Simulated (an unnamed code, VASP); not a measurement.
# Cross-check of SrNbO3 between VASP and the unnamed code

Aim: how closely do two programs agree when they are given the same cell, functional and k mesh? The cell is taken from a series of VASP runs on this material, whose earlier steps may have relaxed, scaled or displaced it; both programs get it as it stands.

Calculated with the unnamed code; plane waves, with VASP 6.6.1 beside it; relaxation of cell and atoms at r2SCAN with rVV10.

**1. Starting point**

The structure is cubic, space group Pm-3m (No. 221). Conventional cell: a = 4.029 Å, b = 4.029 Å, c = 4.029 Å, α = 90.00°, β = 90.00°, γ = 90.00°. Nearest to Nb lie 6 O at 2.01 Å. Nearest to Sr lie 12 O at 2.85 Å. Nearest to O lie 2 Nb at 2.01 Å and 4 Sr at 2.85 Å. Farther neighbours and most contacts between anions are not listed.

Coordinates:

```xyz
5
Lattice="4.0287 0.0000 0.0000 0.0000 4.0287 0.0000 0.0000 0.0000 4.0287" Properties=species:S:1:pos:R:3 pbc="T T T"
Nb    0.0000    0.0000    0.0000
Sr    2.0144    2.0144    2.0144
O     2.0144    0.0000    0.0000
O     0.0000    0.0000    2.0144
O     0.0000    2.0144    0.0000
```

**2. VASP: relaxation of cell and atoms, r2SCAN with rVV10**

The relaxed volume is the usual yardstick between codes: its relative difference is about their pressure difference at one cell divided by the bulk modulus.

Lines of VASP's logs that name or quote its potential files are left out.

Contents of INCAR:

```
SYSTEM = SrNbO3
PREC = Accurate
ENCUT = 520
EDIFF = 1E-06
NELM = 100
ISMEAR = 1
SIGMA = 0.15
LREAL = .FALSE.
ALGO = Normal
METAGGA = R2SCAN
LUSE_VDW = .TRUE.
IVDW_NL = 2
BPARAM = 11.95
CPARAM = 0.0093
LASPH = .TRUE.
NBANDS = 26
LORBIT = 11
LWAVE = .FALSE.
LCHARG = .FALSE.
KPAR = 8
IBRION = 2
NSW = 50
ISIF = 3
EDIFFG = -0.006
```

Contents of POSCAR:

```
SrNbO3
1.0
    4.0287358964      0.0000000000      0.0000000000
    0.0000000000      4.0287358964      0.0000000000
    0.0000000000      0.0000000000      4.0287358964
Nb Sr O
1 1 3
Direct
    0.0000000000      0.0000000000      0.0000000000
    0.5000000000      0.5000000000      0.5000000000
    0.5000000000      0.0000000000      0.0000000000
    0.0000000000      0.0000000000      0.5000000000
    0.0000000000      0.5000000000      0.0000000000
```

Contents of KPOINTS:

```
Automatic mesh
0
Gamma
8 8 8
0 0 0
```

PAW data sets: Nb_sv, Sr_sv and O (PBE family, release 64).

Started as:

```bash
$ mpirun -np 8 vasp_std
```

Numbers of over 12 decimals in the logs are rounded to 6 here.

The program printed:

```text
[banner, memory and clock lines left out]
running    8 mpi-ranks, on    1 nodes
 distrk:  each k-point on    1 cores,    8 groups
 distr:  one band on    1 cores,    1 groups

 POSCAR found type information on POSCAR NbSrO
 POSCAR found :  3 types and       5 ions
|                                                                             |
|           W    W    AA    RRRRR   N    N  II  N    N   GGGG   !!!           |
|           W    W   A  A   R    R  NN   N  II  NN   N  G    G  !!!           |
|           W    W  A    A  R    R  N N  N  II  N N  N  G       !!!           |
|           W WW W  AAAAAA  RRRRR   N  N N  II  N  N N  G  GGG   !            |
|           WW  WW  A    A  R   R   N   NN  II  N   NN  G    G                |
|           W    W  A    A  R    R  N    N  II  N    N   GGGG   !!!           |
|                                                                             |
|     For optimal performance we recommend to set                             |
|       NCORE = 2 up to number-of-cores-per-socket                            |
|     NCORE specifies how many cores store one orbital (NPAR=cpu/NCORE).      |
|     This setting can greatly improve the performance of VASP for DFT.       |
|     The default, NCORE=1 might be grossly inefficient on modern             |
|     multi-core architectures or massively parallel machines. Do your        |
|     Unfortunately you need to use the default for GW and RPA                |
|     calculations (for HF NCORE is supported but not extensively tested      |
|     yet).                                                                   |
|                                                                             |

|                                                                             |
|               ----> ADVICE to this user running VASP <----                  |
|                                                                             |
|     You have switched on vdW-DFT.                                           |
|     This routine was written and supplied by Jiri Klimes. We recommend      |
|     that you carefully read and cite the following publications:            |
|       J. Klimes, D.R. Bowler, A. Michelides                                 |
|          J. Phys.: Cond Matt. 22 022201 (2010)                              |
|       J. Klimes, D.R. Bowler, A. Michelides                                 |
|          Phys. Rev. B. 83, 195131 (2011)                                    |
|     and references therein.                                                 |
|                                                                             |

|                                                                             |
|               ----> ADVICE to this user running VASP <----                  |
|                                                                             |
|     You enforced a specific xc type in the INCAR file but a different       |
|     [... a line on the potential file left out ...]
|     I HOPE YOU KNOW WHAT YOU ARE DOING!                                     |
|                                                                             |

 LDA part: xc-table for (None), standard interpolation
 POSCAR, INCAR and KPOINTS ok, starting setup
 FFT: planning ... GRIDC
 FFT: planning ... GRID_SOFT
 FFT: planning ... GRID
 WAVECAR not read
 entering main loop
       N       E                     dE             d eps       ncg     rms          rms(c)
Total rVV10 correction in eV:      0.8506216    41.1371671
Total rVV10 correction in eV:      0.8506216    41.1371671
Total rVV10 correction in eV:      0.8506216    41.1371671
Total rVV10 correction in eV:      0.8506216    41.1371671
Total rVV10 correction in eV:      0.8506216    41.1371671
Total rVV10 correction in eV:      0.8506216    41.1371671
Total rVV10 correction in eV:      0.8506216    41.1371671
Total rVV10 correction in eV:      0.8506216    41.1371671
DAV:   1     0.325372868265E+03    0.32537E+03   -0.23221E+04  1820   0.160E+03
DAV:   2    -0.669346081194E+02   -0.39231E+03   -0.38545E+03  2300   0.499E+02
DAV:   3    -0.934662719285E+02   -0.26532E+02   -0.26289E+02  3040   0.115E+02
DAV:   4    -0.945936180836E+02   -0.11273E+01   -0.11167E+01  2974   0.190E+01
DAV:   5    -0.946300611921E+02   -0.36443E-01   -0.25866E-01  2758   0.237E+00    0.199E+01
Total rVV10 correction in eV:      0.9037402    41.1371644
Total rVV10 correction in eV:      0.9037402    41.1371644
[...]
Total rVV10 correction in eV:      0.9461427    41.1371648
Total rVV10 correction in eV:      0.9461427    41.1371648
Total rVV10 correction in eV:      0.9461427    41.1371648
Total rVV10 correction in eV:      0.9461427    41.1371648
   1 F= -.72498339E+02 E0= -.72497843E+02  d E =-.724983E+02
 curvature:   0.00 expect dE= 0.000E+00 dE for cont linesearch  0.000E+00
 trial: gam= 0.00000 g(F)=  0.000E+00 g(S)=  0.402E-04 ort = 0.000E+00 (trialstep = 0.100E+01)
 search vector abs. value=  0.402E-04
 bond charge predicted
       N       E                     dE             d eps       ncg     rms          rms(c)
Total rVV10 correction in eV:      0.9460736    41.1371648
Total rVV10 correction in eV:      0.9460736    41.1371648
Total rVV10 correction in eV:      0.9460736    41.1371648
Total rVV10 correction in eV:      0.9460736    41.1371648
[...]
DAV:   5    -0.724983274724E+02    0.16353E-06   -0.15583E-06  1744   0.941E-03
Total rVV10 correction in eV:      0.9467105    41.1371648
Total rVV10 correction in eV:      0.9467105    41.1371648
Total rVV10 correction in eV:      0.9467105    41.1371648
Total rVV10 correction in eV:      0.9467105    41.1371648
Total rVV10 correction in eV:      0.9467105    41.1371648
Total rVV10 correction in eV:      0.9467105    41.1371648
Total rVV10 correction in eV:      0.9467105    41.1371648
Total rVV10 correction in eV:      0.9467105    41.1371648
Total rVV10 correction in eV:      0.9467046    41.1371648
Total rVV10 correction in eV:      0.9467046    41.1371648
Total rVV10 correction in eV:      0.9467046    41.1371648
Total rVV10 correction in eV:      0.9467046    41.1371648
Total rVV10 correction in eV:      0.9467046    41.1371648
Total rVV10 correction in eV:      0.9467046    41.1371648
Total rVV10 correction in eV:      0.9467046    41.1371648
Total rVV10 correction in eV:      0.9467046    41.1371648
   2 F= -.72498327E+02 E0= -.72497830E+02  d E =0.110976E-04
 trial-energy change:    0.000011  1 .order    0.000000   -0.000040    0.000040
 step:   0.3199(harm=  0.4999)  dis= 0.00000  next Energy=   -72.498345 (dE=-0.607E-05)
 bond charge predicted
       N       E                     dE             d eps       ncg     rms          rms(c)
Total rVV10 correction in eV:      0.9467516    41.1371648
Total rVV10 correction in eV:      0.9467516    41.1371648
Total rVV10 correction in eV:      0.9467516    41.1371648
Total rVV10 correction in eV:      0.9467516    41.1371648
Total rVV10 correction in eV:      0.9467516    41.1371648
Total rVV10 correction in eV:      0.9467516    41.1371648
Total rVV10 correction in eV:      0.9467516    41.1371648
Total rVV10 correction in eV:      0.9467516    41.1371648
DAV:   1    -0.724984691829E+02   -0.14155E-03   -0.44142E-03  2148   0.630E-01    0.937E-02
Total rVV10 correction in eV:      0.9464429    41.1371648
Total rVV10 correction in eV:      0.9464429    41.1371648
Total rVV10 correction in eV:      0.9464429    41.1371648
Total rVV10 correction in eV:      0.9464429    41.1371648
Total rVV10 correction in eV:      0.9464429    41.1371648
Total rVV10 correction in eV:      0.9464429    41.1371648
Total rVV10 correction in eV:      0.9464429    41.1371648
Total rVV10 correction in eV:      0.9464429    41.1371648
DAV:   2    -0.724983683741E+02    0.10081E-03   -0.43848E-04  2472   0.159E-01    0.358E-02
Total rVV10 correction in eV:      0.9463492    41.1371648
Total rVV10 correction in eV:      0.9463492    41.1371648
Total rVV10 correction in eV:      0.9463492    41.1371648
Total rVV10 correction in eV:      0.9463492    41.1371648
Total rVV10 correction in eV:      0.9463492    41.1371648
Total rVV10 correction in eV:      0.9463492    41.1371648
Total rVV10 correction in eV:      0.9463492    41.1371648
Total rVV10 correction in eV:      0.9463492    41.1371648
DAV:   3    -0.724983405434E+02    0.27831E-04   -0.61766E-05  2972   0.733E-02    0.110E-02
Total rVV10 correction in eV:      0.9463211    41.1371648
Total rVV10 correction in eV:      0.9463211    41.1371648
Total rVV10 correction in eV:      0.9463211    41.1371648
Total rVV10 correction in eV:      0.9463211    41.1371648
Total rVV10 correction in eV:      0.9463211    41.1371648
Total rVV10 correction in eV:      0.9463211    41.1371648
Total rVV10 correction in eV:      0.9463211    41.1371648
Total rVV10 correction in eV:      0.9463211    41.1371648
DAV:   4    -0.724983403659E+02    0.17756E-06   -0.18610E-05  3120   0.222E-02    0.779E-03
Total rVV10 correction in eV:      0.9463275    41.1371648
Total rVV10 correction in eV:      0.9463275    41.1371648
Total rVV10 correction in eV:      0.9463275    41.1371648
Total rVV10 correction in eV:      0.9463275    41.1371648
Total rVV10 correction in eV:      0.9463275    41.1371648
Total rVV10 correction in eV:      0.9463275    41.1371648
Total rVV10 correction in eV:      0.9463275    41.1371648
Total rVV10 correction in eV:      0.9463275    41.1371648
DAV:   5    -0.724983419609E+02   -0.15950E-05   -0.68436E-07  1270   0.684E-03    0.401E-03
Total rVV10 correction in eV:      0.9463237    41.1371648
Total rVV10 correction in eV:      0.9463237    41.1371648
Total rVV10 correction in eV:      0.9463237    41.1371648
Total rVV10 correction in eV:      0.9463237    41.1371648
Total rVV10 correction in eV:      0.9463237    41.1371648
Total rVV10 correction in eV:      0.9463237    41.1371648
Total rVV10 correction in eV:      0.9463237    41.1371648
Total rVV10 correction in eV:      0.9463237    41.1371648
DAV:   6    -0.724983436512E+02   -0.16903E-05   -0.16494E-06  1786   0.798E-03    0.270E-03
Total rVV10 correction in eV:      0.9463239    41.1371648
Total rVV10 correction in eV:      0.9463239    41.1371648
Total rVV10 correction in eV:      0.9463239    41.1371648
Total rVV10 correction in eV:      0.9463239    41.1371648
Total rVV10 correction in eV:      0.9463239    41.1371648
Total rVV10 correction in eV:      0.9463239    41.1371648
Total rVV10 correction in eV:      0.9463239    41.1371648
Total rVV10 correction in eV:      0.9463239    41.1371648
DAV:   7    -0.724983438816E+02   -0.23039E-06   -0.26869E-07  1034   0.407E-03
Total rVV10 correction in eV:      0.9463220    41.1371648
Total rVV10 correction in eV:      0.9463220    41.1371648
Total rVV10 correction in eV:      0.9463220    41.1371648
Total rVV10 correction in eV:      0.9463220    41.1371648
Total rVV10 correction in eV:      0.9463220    41.1371648
Total rVV10 correction in eV:      0.9463220    41.1371648
Total rVV10 correction in eV:      0.9463220    41.1371648
Total rVV10 correction in eV:      0.9463220    41.1371648
Total rVV10 correction in eV:      0.9463224    41.1371648
Total rVV10 correction in eV:      0.9463224    41.1371648
Total rVV10 correction in eV:      0.9463224    41.1371648
Total rVV10 correction in eV:      0.9463224    41.1371648
Total rVV10 correction in eV:      0.9463224    41.1371648
Total rVV10 correction in eV:      0.9463224    41.1371648
Total rVV10 correction in eV:      0.9463224    41.1371648
Total rVV10 correction in eV:      0.9463224    41.1371648
   3 F= -.72498344E+02 E0= -.72497848E+02  d E =-.531160E-05
 curvature:  -0.22 expect dE=-0.692E-07 dE for cont linesearch -0.692E-07
 trial: gam=-0.08100 g(F)=  0.528E-68 g(S)=  0.318E-06 ort = 0.358E-05 (trialstep = 0.864E+00)
 search vector abs. value=  0.261E-08
 reached required accuracy - stopping structural energy minimisation
```

OUTCAR, selected parts (step 2):

```text
ion  position               nearest neighbor table
   1  0.000  0.000  0.000-   3 2.01   4 2.01   5 2.01   4 2.01   5 2.01   3 2.01   2 3.49   2 3.49
                             2 3.49   2 3.49   2 3.49   2 3.49   2 3.49   2 3.49
   2  0.500  0.500  0.500-   3 2.85   4 2.85   5 2.85   3 2.85   5 2.85   3 2.85   4 2.85   3 2.85
                             4 2.85   5 2.85   5 2.85   4 2.85   1 3.49   1 3.49   1 3.49   1 3.49
   3  0.500  0.000  0.000-   1 2.01   1 2.01   2 2.85   2 2.85   2 2.85   2 2.85
   4  0.000  0.000  0.500-   1 2.01   1 2.01   2 2.85   2 2.85   2 2.85   2 2.85
   5  0.000  0.500  0.000-   1 2.01   1 2.01   2 2.85   2 2.85   2 2.85   2 2.85

  LATTYP: Found a simple cubic cell.
 ALAT       =     4.0287358964

 Subroutine GETGRP returns: Found 48 space group operations
 (whereof 48 operations were pure point group operations)

The static configuration has the point symmetry O_h .

 Found     35 irreducible k-points:

   k-points           NKPTS =     35   k-points in BZ     NKDIM =     35   number of bands    NBANDS=     26

   dimension x,y,z NGX =    30 NGY =   30 NGZ =   30
   dimension x,y,z NGXF=    60 NGYF=   60 NGZF=   60

   ENCUT  =  520.0 eV  38.22 Ry    6.18 a.u.   7.49  7.49  7.49*2*pi/ulx,y,z

   NELECT =      41.0000    total number of electrons

 k-points in reciprocal lattice and weights: Automatic mesh
   0.00000000  0.00000000  0.00000000       0.002
   0.12500000  0.00000000  0.00000000       0.012
   0.25000000  0.00000000  0.00000000       0.012
   0.37500000  0.00000000  0.00000000       0.012
   0.50000000  0.00000000  0.00000000       0.006
   0.12500000  0.12500000  0.00000000       0.023
   0.25000000  0.12500000  0.00000000       0.047
   0.37500000  0.12500000  0.00000000       0.047
   0.50000000  0.12500000  0.00000000       0.023
[...]
0.50000000  0.50000000  0.37500000       0.012
   0.50000000  0.50000000  0.50000000       0.002

 average (electrostatic) potential at core
       1 -88.0067       2 -39.2396       3 -72.9260       4 -72.9260       5 -72.9260

 E-fermi :   8.1259

 k-point     1 :       0.0000    0.0000    0.0000
  band No.  band energies     occupation
    ...
     19       3.4442      2.00000
     20       3.4442      2.00000
     21       6.7354      2.00000
     22       6.7354      2.00000
     23       6.7354      2.00000
     24       9.7170     -0.00000
     25       9.7170     -0.00000
     26      10.0005     -0.00000

 k-point     2 :       0.1250    0.0000    0.0000
  band No.  band energies     occupation
    ...
     19       3.3808      2.00000
     20       3.3808      2.00000
     21       6.7741      2.00000
     22       7.1471      2.00000
     23       7.1471      2.00000
     24       9.9474     -0.00000
     25       9.9660     -0.00000
     26      10.3390     -0.00000

 k-point     3 :       0.2500    0.0000    0.0000
  band No.  band energies     occupation
    ...
     19       3.2960      2.00000
     20       3.2960      2.00000
     21       6.8720      2.00000
     22       8.0665      1.61620
     23       8.0665      1.61620
     24      10.5346     -0.00000
     25      10.5670     -0.00000
     26      11.0892     -0.00000

  Total        0.0033141      0.0033141      0.0033141      0.0000000      0.0000000     -0.0000000
  in kB        0.0811737      0.0811737      0.0811737      0.0000000      0.0000000     -0.0000000
  external PRESSURE =       0.0811737 kB  Pullay stress =       0.0000000 kB

  energy-cutoff  :      520.00
  volume of cell :       65.41
      direct lattice vectors                 reciprocal lattice vectors
     4.029199494  0.000000000 -0.000000000     0.248188257  0.000000000  0.000000000
     0.000000000  4.029199494  0.000000000    -0.000000000  0.248188257 -0.000000000
    -0.000000000  0.000000000  4.029199494     0.000000000  0.000000000  0.248188257

 POSITION                                       TOTAL-FORCE (eV/Angst)
 -----------------------------------------------------------------------------------
      0.00000      0.00000      0.00000        -0.000000      0.000000      0.000000
      2.01460      2.01460      2.01460        -0.000000      0.000000      0.000000
      2.01460      0.00000     -0.00000         0.000000     -0.000000      0.000000
     -0.00000      0.00000      2.01460        -0.000000      0.000000      0.000000
      0.00000      2.01460      0.00000         0.000000     -0.000000      0.000000
 -----------------------------------------------------------------------------------
    total drift:                                0.000000     -0.000000      0.000000

  FREE ENERGIE OF THE ION-ELECTRON SYSTEM (eV)
  ---------------------------------------------------
  free  energy   TOTEN  =       -72.4983438816 eV

  energy  without entropy=      -72.4968562057  energy(sigma->0) =      -72.49784799

 reached required accuracy - stopping structural energy minimisation

 total charge
# of ion       s       p       d       tot
------------------------------------------
    1        2.182   6.114   2.198  10.494
    2        1.993   5.865   0.171   8.029
    3        1.566   3.519   0.000   5.085
    4        1.566   3.519   0.000   5.085
    5        1.566   3.519   0.000   5.085
--------------------------------------------------
tot          8.872  22.535   2.369  33.776

[... 3 further parts left out ...]
```

(Part 1 of 2 ends here.)

[Lines on the potential files, build, host, timing and source positions are cut from VASP's logs without a mark.]

[Logs are printed without paths, hosts, clocks, repeated set-up lines and the standing remarks that a program may print on its own settings, such as how far it seeks lower states.]

[Hosts, paths, dates, database ids (printed as entryN), source tags and the programs' standing remarks are cut or masked in the printed files.]
